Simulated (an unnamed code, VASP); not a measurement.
# Sb2O3 (Senarmontite) in two plane-wave programs

Wanted: the spread between two codes on one cell, functional and k mesh. The cell is taken from a series of runs on this material, whose earlier steps may have relaxed, scaled, displaced or heated it; both programs get it as it stands.

Main program and level: unnamed code; plane waves, with VASP 6.6.1 beside it; PBEsol.

**1. Set-up**

It takes space group Fd-3m (No. 227, cubic). The conventional cell has a = 11.100 Å, b = 11.100 Å, c = 11.100 Å, α = 90.00°, β = 90.00°, γ = 90.00°. Sb has 3 O at 2.01 Å nearest. O has 2 Sb at 2.01 Å nearest. Farther neighbours and most contacts between anions are not listed.

**2. The unnamed code: single point, PBEsol**

The unnamed code runs on its PAW soft_1 files.

With cell and atoms fixed, the geometry can't cause a difference; cores, projectors, grids and the points listed under the comparison can.

Input file input.yaml:

```yaml
crystal:
  lattice:
    - [0.0, 5.55, 5.55]
    - [5.55, 0.0, 5.55]
    - [5.55, 5.55, 0.0]
  atoms:
    - { symbol: Sb, position: [0.885, 0.885, 0.885] }
    - { symbol: Sb, position: [0.905, 0.365, 0.365] }
    - { symbol: Sb, position: [0.885, 0.885, 0.345] }
    - { symbol: Sb, position: [0.365, 0.905, 0.365] }
    - { symbol: Sb, position: [0.345, 0.885, 0.885] }
    - { symbol: Sb, position: [0.365, 0.365, 0.365] }
    - { symbol: Sb, position: [0.885, 0.345, 0.885] }
    - { symbol: Sb, position: [0.365, 0.365, 0.905] }
    - { symbol: O, position: [0.805, 0.195, 0.195] }
    - { symbol: O, position: [0.445, 0.055, 0.445] }
    - { symbol: O, position: [0.195, 0.805, 0.805] }
    - { symbol: O, position: [0.055, 0.445, 0.055] }
    - { symbol: O, position: [0.195, 0.805, 0.195] }
    - { symbol: O, position: [0.445, 0.445, 0.055] }
    - { symbol: O, position: [0.805, 0.195, 0.805] }
    - { symbol: O, position: [0.055, 0.055, 0.445] }
    - { symbol: O, position: [0.445, 0.055, 0.055] }
    - { symbol: O, position: [0.195, 0.195, 0.805] }
    - { symbol: O, position: [0.055, 0.445, 0.445] }
    - { symbol: O, position: [0.805, 0.805, 0.195] }
kpoints:
  mp_grid: { grid: [4, 4, 4] }
hamiltonian:
  xc: pbesol
  pseudopotentials: { kind: paw, paw: { folder: soft_1 }, xc_functional: pbe }
scf:
  occupations: { method: gaussian, width: 0.1 }
output:
  forces: true
  stress: true
  eigenvalues: true
```

Run with:

```bash
> dft run input.yaml --threads 4 --pin off --max-ram 8192MiB --backend cpu --events-out ev --progress --plain --runs-dir out
```

Numbers of over 12 decimals in the logs are rounded to 6 here.

The log of the run:

```text
Engine: dft, x86_64-unknown-linux-gnu
Pseudopotentials: kind: paw
Pseudopotential: Sb, paw, valence charge 15, recommended cutoff 420 eV (normal), soft_1/Sb.paw
Pseudopotential: O, paw, valence charge 6, recommended cutoff 420 eV (normal), soft_1/O.paw
Functional definition: PBEsol
  exchange = pbesol_x
  correlation = pbesol_c
Crystal: 20 atoms, lattice volume = 341.908 Å³
Basis set: ecut = 420 eV, 6735 PW (Γ), exchange–correlation on 108×108×108 points (8 copies of the dense FFT grid, shifted against one another)
Bands: 116, of which v1, the nominal top of the filled ones, is band 96 counted from 1 (95 counted from 0)
Symmetry: 48 space group operations
Space group: Fd-3m (ITA 227), of the structure as read, at distance tolerance 7.0e-5 Å
k-points: 8 of 64
Non-local potential: Sb, projectors of the file, l = 0: 2, l = 1: 2, l = 2: 2, l = 3: 1
Non-local potential: O, projectors of the file, l = 0: 2, l = 1: 2, l = 2: 1
PAW form: soft (Blöchl's): semilocal exchange-correlation on the pseudo side does not see the compensation charge
PAW frozen core: Sb, regenerated for the run's functional, and the local potential with it (the file was generated under x = pbe(κ = 0.804, μ = 0.219515), c = pbe(β = 0.066725))
PAW frozen core: O, regenerated for the run's functional, and the local potential with it (the file was generated under x = pbe(κ = 0.804, μ = 0.219515), c = pbe(β = 0.066725))
PAW one-centre angular grid: Sb, 590 points (default); XC on 64 Gauss nodes
[...]
k-point 2: bands = [... 92 lower, 6.8100, 6.8100, 6.9881, 6.9881, 10.5265, 10.8348, 10.8348, 11.0308, ... 11 higher]
  k-point 7: bands = [... 92 lower, 6.7809, 6.7809, 6.8929, 6.8929, 11.1784, 11.1784, 11.3594, 11.3594, ... 11 higher]
```

The job ended after 20 s (4 threads of Intel Xeon at 2.50GHz (Skylake/Cascade Lake), shared host; peak memory 1.2 GiB).

The run ends at a pressure of 0.09 GPa, with forces up to 0.72 eV/Å.

**3. VASP: single point, PBEsol**

The same cell, functional, mesh and smearing now go to VASP, with its own data sets.

Lines of VASP's logs that name or quote its potential files are left out.

Input file INCAR:

```
SYSTEM = Sb2O3
PREC = Accurate
ENCUT = 600
EDIFF = 1E-06
NELM = 120
ISMEAR = 0
SIGMA = 0.1
LREAL = .FALSE.
ALGO = Normal
GGA = PS
NBANDS = 76
LORBIT = 11
LWAVE = .FALSE.
LCHARG = .FALSE.
ISIF = 2
LASPH = .TRUE.
GGA_COMPAT = .FALSE.
EFERMI = MIDGAP
KPAR = 4
```

Input file POSCAR:

```
Sb2O3
1.0
    0.0000000000      5.5500000000      5.5500000000
    5.5500000000      0.0000000000      5.5500000000
    5.5500000000      5.5500000000      0.0000000000
Sb O
8 12
Direct
    0.8850000000      0.8850000000      0.8850000000
    0.9050000000      0.3650000000      0.3650000000
    0.8850000000      0.8850000000      0.3450000000
    0.3650000000      0.9050000000      0.3650000000
    0.3450000000      0.8850000000      0.8850000000
    0.3650000000      0.3650000000      0.3650000000
    0.8850000000      0.3450000000      0.8850000000
    0.3650000000      0.3650000000      0.9050000000
    0.8050000000      0.1950000000      0.1950000000
    0.4450000000      0.0550000000      0.4450000000
    0.1950000000      0.8050000000      0.8050000000
    0.0550000000      0.4450000000      0.0550000000
    0.1950000000      0.8050000000      0.1950000000
    0.4450000000      0.4450000000      0.0550000000
    0.8050000000      0.1950000000      0.8050000000
    0.0550000000      0.0550000000      0.4450000000
    0.4450000000      0.0550000000      0.0550000000
    0.1950000000      0.1950000000      0.8050000000
    0.0550000000      0.4450000000      0.4450000000
    0.8050000000      0.8050000000      0.1950000000
```

Input file KPOINTS:

```
Automatic mesh
0
Gamma
4 4 4
0 0 0
```

PAW data sets: Sb and O (PBE family, release 64).

Run with:

```bash
> mpirun -np 4 vasp_std
```

The log of the run:

```text
[banner, memory and clock lines left out]
running    4 mpi-ranks, on    1 nodes
 distrk:  each k-point on    1 cores,    4 groups
 distr:  one band on    1 cores,    1 groups

 POSCAR found type information on POSCAR SbO
 POSCAR found :  2 types and      20 ions
|                                                                             |
|               ----> ADVICE to this user running VASP <----                  |
|                                                                             |
|     You have a (more or less) 'large supercell' and for larger cells it     |
|     might be more efficient to use real-space projection operators.         |
|     Therefore, try LREAL= Auto in the INCAR file.                           |
|     Mind: For very accurate calculation, you might also keep the            |
|     reciprocal projection scheme (i.e. LREAL=.FALSE.).                      |
|                                                                             |

|                                                                             |
|               ----> ADVICE to this user running VASP <----                  |
|                                                                             |
|     You enforced a specific xc type in the INCAR file but a different       |
|     [... a line on the potential file left out ...]
|     I HOPE YOU KNOW WHAT YOU ARE DOING!                                     |
|                                                                             |

 LDA part: xc-table for (Slater+PW92), standard interpolation
 POSCAR, INCAR and KPOINTS ok, starting setup
 FFT: planning ... GRIDC
 FFT: planning ... GRID_SOFT
 FFT: planning ... GRID
 WAVECAR not read
 entering main loop
       N       E                     dE             d eps       ncg     rms          rms(c)
DAV:   1     0.993693864946E+03    0.99369E+03   -0.52475E+04  1216   0.146E+03
DAV:   2    -0.148840488268E+02   -0.10086E+04   -0.96155E+03  1528   0.293E+02
DAV:   3    -0.141682936917E+03   -0.12680E+03   -0.12475E+03  1408   0.120E+02
DAV:   4    -0.145088177209E+03   -0.34052E+01   -0.33761E+01  1480   0.202E+01
DAV:   5    -0.145220555100E+03   -0.13238E+00   -0.13223E+00  1640   0.354E+00    0.284E+01
DAV:   6    -0.125992143853E+03    0.19228E+02   -0.90648E+01  1396   0.357E+01    0.155E+01
DAV:   7    -0.125800573788E+03    0.19157E+00   -0.75757E+00  1400   0.957E+00    0.567E+00
DAV:   8    -0.125596851188E+03    0.20372E+00   -0.67506E-01  1448   0.329E+00    0.225E+00
DAV:   9    -0.125533584625E+03    0.63267E-01   -0.10962E-01  1464   0.146E+00    0.368E-01
DAV:  10    -0.125537443855E+03   -0.38592E-02   -0.15117E-02  1372   0.438E-01    0.134E-01
DAV:  11    -0.125538448184E+03   -0.10043E-02   -0.16617E-03  1432   0.130E-01    0.663E-02
DAV:  12    -0.125538698464E+03   -0.25028E-03   -0.73945E-04  1484   0.882E-02    0.454E-02
DAV:  13    -0.125538696764E+03    0.17002E-05   -0.16527E-04  1544   0.504E-02    0.155E-02
DAV:  14    -0.125538702960E+03   -0.61956E-05   -0.19976E-05  1384   0.144E-02    0.608E-03
DAV:  15    -0.125538703541E+03   -0.58164E-06   -0.16509E-06  1152   0.447E-03
   1 F= -.12553870E+03 E0= -.12553870E+03  d E =-.447405-101
```

Parts of OUTCAR (step 3):

```text
ion  position               nearest neighbor table
   1  0.885  0.885  0.885-  11 2.01  15 2.01  20 2.01  16 2.84  17 2.84  12 2.84   3 3.61   5 3.61
                             7 3.61
   2  0.905  0.365  0.365-  19 2.01  16 2.01  12 2.01  15 2.84  20 2.84   9 2.84   4 3.61   6 3.61
                             8 3.61
   3  0.885  0.885  0.345-  20 2.01  13 2.01   9 2.01  19 2.84  10 2.84  16 2.84   1 3.61   5 3.61
                             7 3.61
   4  0.365  0.905  0.365-  10 2.01  16 2.01  17 2.01  11 2.84  20 2.84  13 2.84   2 3.61   6 3.61
                             8 3.61
   5  0.345  0.885  0.885-  11 2.01  13 2.01  18 2.01  14 2.84  10 2.84  17 2.84   1 3.61   3 3.61
                             7 3.61
   6  0.365  0.365  0.365-  10 2.01  14 2.01  19 2.01   9 2.84  18 2.84  13 2.84   2 3.61   4 3.61
                             8 3.61
   7  0.885  0.345  0.885-  15 2.01   9 2.01  18 2.01  14 2.84  19 2.84  12 2.84   1 3.61   3 3.61
                             5 3.61
   8  0.365  0.365  0.905-  14 2.01  12 2.01  17 2.01  15 2.84  11 2.84  18 2.84   2 3.61   4 3.61
                             6 3.61
   9  0.805  0.195  0.195-   3 2.01   7 2.01   6 2.84   2 2.84
  10  0.445  0.055  0.445-   4 2.01   6 2.01   5 2.84   3 2.84
  11  0.195  0.805  0.805-   5 2.01   1 2.01   4 2.84   8 2.84
  12  0.055  0.445  0.055-   2 2.01   8 2.01   1 2.84   7 2.84
  13  0.195  0.805  0.195-   3 2.01   5 2.01   6 2.84   4 2.84
  14  0.445  0.445  0.055-   8 2.01   6 2.01   7 2.84   5 2.84
  15  0.805  0.195  0.805-   7 2.01   1 2.01   2 2.84   8 2.84
  16  0.055  0.055  0.445-   2 2.01   4 2.01   1 2.84   3 2.84
  17  0.445  0.055  0.055-   4 2.01   8 2.01   1 2.84   5 2.84
  18  0.195  0.195  0.805-   5 2.01   7 2.01   6 2.84   8 2.84
  19  0.055  0.445  0.445-   2 2.01   6 2.01   3 2.84   7 2.84
  20  0.805  0.805  0.195-   3 2.01   1 2.01   2 2.84   4 2.84

  LATTYP: Found a face centered cubic cell.
 ALAT       =    11.1000000000

 Subroutine GETGRP returns: Found 48 space group operations
 (whereof 24 operations were pure point group operations)

The static configuration has the point symmetry T_d .
 The point group associated with its full space group is O_h .

 Found      8 irreducible k-points:

   k-points           NKPTS =      8   k-points in BZ     NKDIM =      8   number of bands    NBANDS=     76

   dimension x,y,z NGX =    64 NGY =   64 NGZ =   64
   dimension x,y,z NGXF=   128 NGYF=  128 NGZF=  128

   ENCUT  =  600.0 eV  44.10 Ry    6.64 a.u.  15.68 15.68 15.68*2*pi/ulx,y,z

   NELECT =     112.0000    total number of electrons

 k-points in reciprocal lattice and weights: Automatic mesh
   0.00000000  0.00000000  0.00000000       0.016
   0.25000000  0.00000000  0.00000000       0.125
   0.50000000  0.00000000  0.00000000       0.062
   0.25000000  0.25000000  0.00000000       0.094
   0.50000000  0.25000000  0.00000000       0.375
  -0.25000000  0.25000000  0.00000000       0.188
   0.50000000  0.50000000  0.00000000       0.047
  -0.25000000  0.50000000  0.25000000       0.094

 average (electrostatic) potential at core
       1 -87.4892       2 -87.4892       3 -87.4892       4 -87.4892       5 -87.4892
       6 -87.4892       7 -87.4892       8 -87.4892       9 -69.9689      10 -69.9689
      11 -69.9689      12 -69.9689      13 -69.9689      14 -69.9689      15 -69.9689
      16 -69.9689      17 -69.9689      18 -69.9689      19 -69.9689      20 -69.9689

 E-fermi :   5.5790

 k-point     1 :       0.0000    0.0000    0.0000
  band No.  band energies     occupation
    ...
     52       3.7069      2.00000
     53       3.7069      2.00000
     54       3.9225      2.00000
     55       3.9225      2.00000
     56       3.9225      2.00000
     57       7.0915      0.00000
     58       7.0915      0.00000
     59       7.0915      0.00000
     60       7.7460      0.00000
     61       7.7460      0.00000
    ...

 k-point     2 :       0.2500    0.0000    0.0000
  band No.  band energies     occupation
    ...
     52       3.6672      2.00000
     53       3.7979      2.00000
     54       3.7979      2.00000
     55       4.0038      2.00000
     56       4.0038      2.00000
     57       7.3010      0.00000
     58       7.4871      0.00000
     59       7.4871      0.00000
     60       7.9544      0.00000
     61       7.9544      0.00000
    ...

 k-point     3 :       0.5000    0.0000    0.0000
  band No.  band energies     occupation
    ...
     52       3.4608      2.00000
     53       3.8902      2.00000
     54       3.8902      2.00000
     55       4.0665      2.00000
     56       4.0665      2.00000
     57       7.5592      0.00000
     58       7.8939      0.00000
     59       7.8939      0.00000
     60       8.0478      0.00000
     61       8.4849      0.00000
    ...

  Total        0.6292371      0.6292371      0.6292371      0.0000000      0.0000000     -0.0000000
  in kB        2.9486008      2.9486008      2.9486008      0.0000000      0.0000000     -0.0000000
  external PRESSURE =       2.9486008 kB  Pullay stress =       0.0000000 kB

  energy-cutoff  :      600.00
  volume of cell :      341.91
      direct lattice vectors                 reciprocal lattice vectors
     0.000000000  5.550000000  5.550000000    -0.090090090  0.090090090  0.090090090
     5.550000000  0.000000000  5.550000000     0.090090090 -0.090090090  0.090090090
     5.550000000  5.550000000  0.000000000     0.090090090  0.090090090 -0.090090090

 POSITION                                       TOTAL-FORCE (eV/Angst)
 -----------------------------------------------------------------------------------
      9.82350      9.82350      9.82350        -0.517913     -0.517913     -0.517913
      4.05150      7.04850      7.04850         0.517913     -0.517913     -0.517913
      6.82650      6.82650      9.82350         0.517913      0.517913     -0.517913
      7.04850      4.05150      7.04850        -0.517913      0.517913     -0.517913
      9.82350      6.82650      6.82650        -0.517913      0.517913      0.517913
      4.05150      4.05150      4.05150         0.517913      0.517913      0.517913
      6.82650      9.82350      6.82650         0.517913     -0.517913      0.517913
      7.04850      7.04850      4.05150        -0.517913     -0.517913      0.517913
      2.16450      5.55000      5.55000        -0.586223      0.000000      0.000000
      2.77500      4.93950      2.77500         0.000000     -0.586223      0.000000
      8.93550      5.55000      5.55000         0.586223      0.000000      0.000000
      2.77500      0.61050      2.77500         0.000000      0.586223      0.000000
      5.55000      2.16450      5.55000         0.000000     -0.586223      0.000000
      2.77500      2.77500      4.93950         0.000000      0.000000     -0.586223
      5.55000      8.93550      5.55000         0.000000      0.586223      0.000000
      2.77500      2.77500      0.61050         0.000000      0.000000      0.586223
      0.61050      2.77500      2.77500         0.586223      0.000000      0.000000
      5.55000      5.55000      2.16450         0.000000      0.000000     -0.586223
      4.93950      2.77500      2.77500        -0.586223      0.000000      0.000000
      5.55000      5.55000      8.93550         0.000000      0.000000      0.586223
 -----------------------------------------------------------------------------------
    total drift:                               -0.000000     -0.000000     -0.000000

  FREE ENERGIE OF THE ION-ELECTRON SYSTEM (eV)
  ---------------------------------------------------
  free  energy   TOTEN  =      -125.5387035415 eV

  energy  without entropy=     -125.5387035415  energy(sigma->0) =     -125.53870354

 total charge
# of ion       s       p       d       tot
------------------------------------------
    1        1.238   0.927   0.121   2.286
    2        1.238   0.927   0.121   2.286
    3        1.238   0.927   0.121   2.286
    4        1.238   0.927   0.121   2.286
    5        1.238   0.927   0.121   2.286
    6        1.238   0.927   0.121   2.286
    7        1.238   0.927   0.121   2.286
    8        1.238   0.927   0.121   2.286
    9        1.571   3.433   0.000   5.004
   10        1.571   3.433   0.000   5.004
   11        1.571   3.433   0.000   5.004
   12        1.571   3.433   0.000   5.004
   13        1.571   3.433   0.000   5.004
   14        1.571   3.433   0.000   5.004
   15        1.571   3.433   0.000   5.004
   16        1.571   3.433   0.000   5.004
   17        1.571   3.433   0.000   5.004
   18        1.571   3.433   0.000   5.004
   19        1.571   3.433   0.000   5.004
   20        1.571   3.433   0.000   5.004
--------------------------------------------------
tot         28.759  48.607   0.967  78.333

[... 3 further parts left out ...]
```

The run ends at a pressure of 0.29 GPa, with forces up to 0.90 eV/Å.

**4. Side by side**

Known differences besides the potentials themselves: the data sets hold 192 valence electrons in the unnamed code (on its PAW soft_1 files) and 112 in VASP; the cutoff is 420 eV in the unnamed code and 600 eV in VASP; the unnamed code makes its cores anew for this functional, VASP keeps those of its PBE data sets. Total energies have different zeros and are not compared.

Compared:

| quantity | unnamed code | VASP | difference |
| --- | --- | --- | --- |
| pressure (GPa) | 0.09 | 0.29 | -0.20 |
| gap on the k mesh (eV) | 3.062 | 3.025 | +0.037 |

Forces on 7 of the 20 atoms, those with the largest forces and the largest differences (eV/Å; atoms numbered as in POSCAR):

| atom | unnamed code x, y, z | VASP x, y, z |
| --- | --- | --- |
| Sb1 | -0.418, -0.418, -0.418 | -0.518, -0.518, -0.518 |
| Sb2 | 0.418, -0.418, -0.418 | 0.518, -0.518, -0.518 |
| Sb3 | 0.418, 0.418, -0.418 | 0.518, 0.518, -0.518 |
| Sb4 | -0.418, 0.418, -0.418 | -0.518, 0.518, -0.518 |
| Sb5 | -0.418, 0.418, 0.418 | -0.518, 0.518, 0.518 |
| Sb6 | 0.418, 0.418, 0.418 | 0.518, 0.518, 0.518 |
| Sb7 | 0.418, -0.418, 0.418 | 0.518, -0.518, 0.518 |

The forces differ by 64 meV/Å r.m.s., which is 15.1 % of the r.m.s. force of 0.420 eV/Å (both taken over all components). A gap on the mesh is an upper bound, since the band edges may lie between its points.

**5. Other set-ups**

Further runs change the set-up of one program: the unnamed code's method, potentials or start, or VASP's data sets, cutoff or form of LDA. The table gives the unnamed code less VASP for each quantity, since a change that brings one quantity closer may part another.

| run | r.m.s. force difference (meV/Å) | pressure (GPa) | gap on the k mesh (eV) |
| --- | --- | --- | --- |
| as above | 64 | -0.20 | 0.037 |
| VASP with the data sets Sb_d_GW and O | 40 | -0.11 | 0.0020 |

**6. What came out**

```
r.m.s. force difference (single point, PBEsol) : 15 % of the r.m.s. force
```

What this shows: The r.m.s. force difference is 15 % of the r.m.s. force (single point, PBEsol), beyond the 3 % picked in this series as the mark of a large difference. The data sets hold unlike numbers of valence electrons (192 in the unnamed code and 112 in VASP), so part of the differences may come from the potentials. Single point, PBEsol, VASP with the data sets Sb_d_GW and O: r.m.s. force difference goes from 64 to 40 meV/Å; the difference in pressure goes from -0.20 to -0.11 GPa; the difference in gap on the k mesh goes from 0.037 to 0.0020 eV. 1 further pair of this series is not shown here. How closely two codes agree says nothing of how well the functional describes the real material.

[Lines on the potential files, build, host, timing and source positions are cut from VASP's logs without a mark.]

[Logs are printed without paths, hosts, clocks, repeated set-up lines and the standing remarks that a program may print on its own settings, such as how far it seeks lower states.]

[Hosts, paths, dates, database ids (printed as entryN), source tags and the programs' standing remarks are cut or masked in the printed files.]

[VASP runs that did not converge can be left out without a line of their own.]
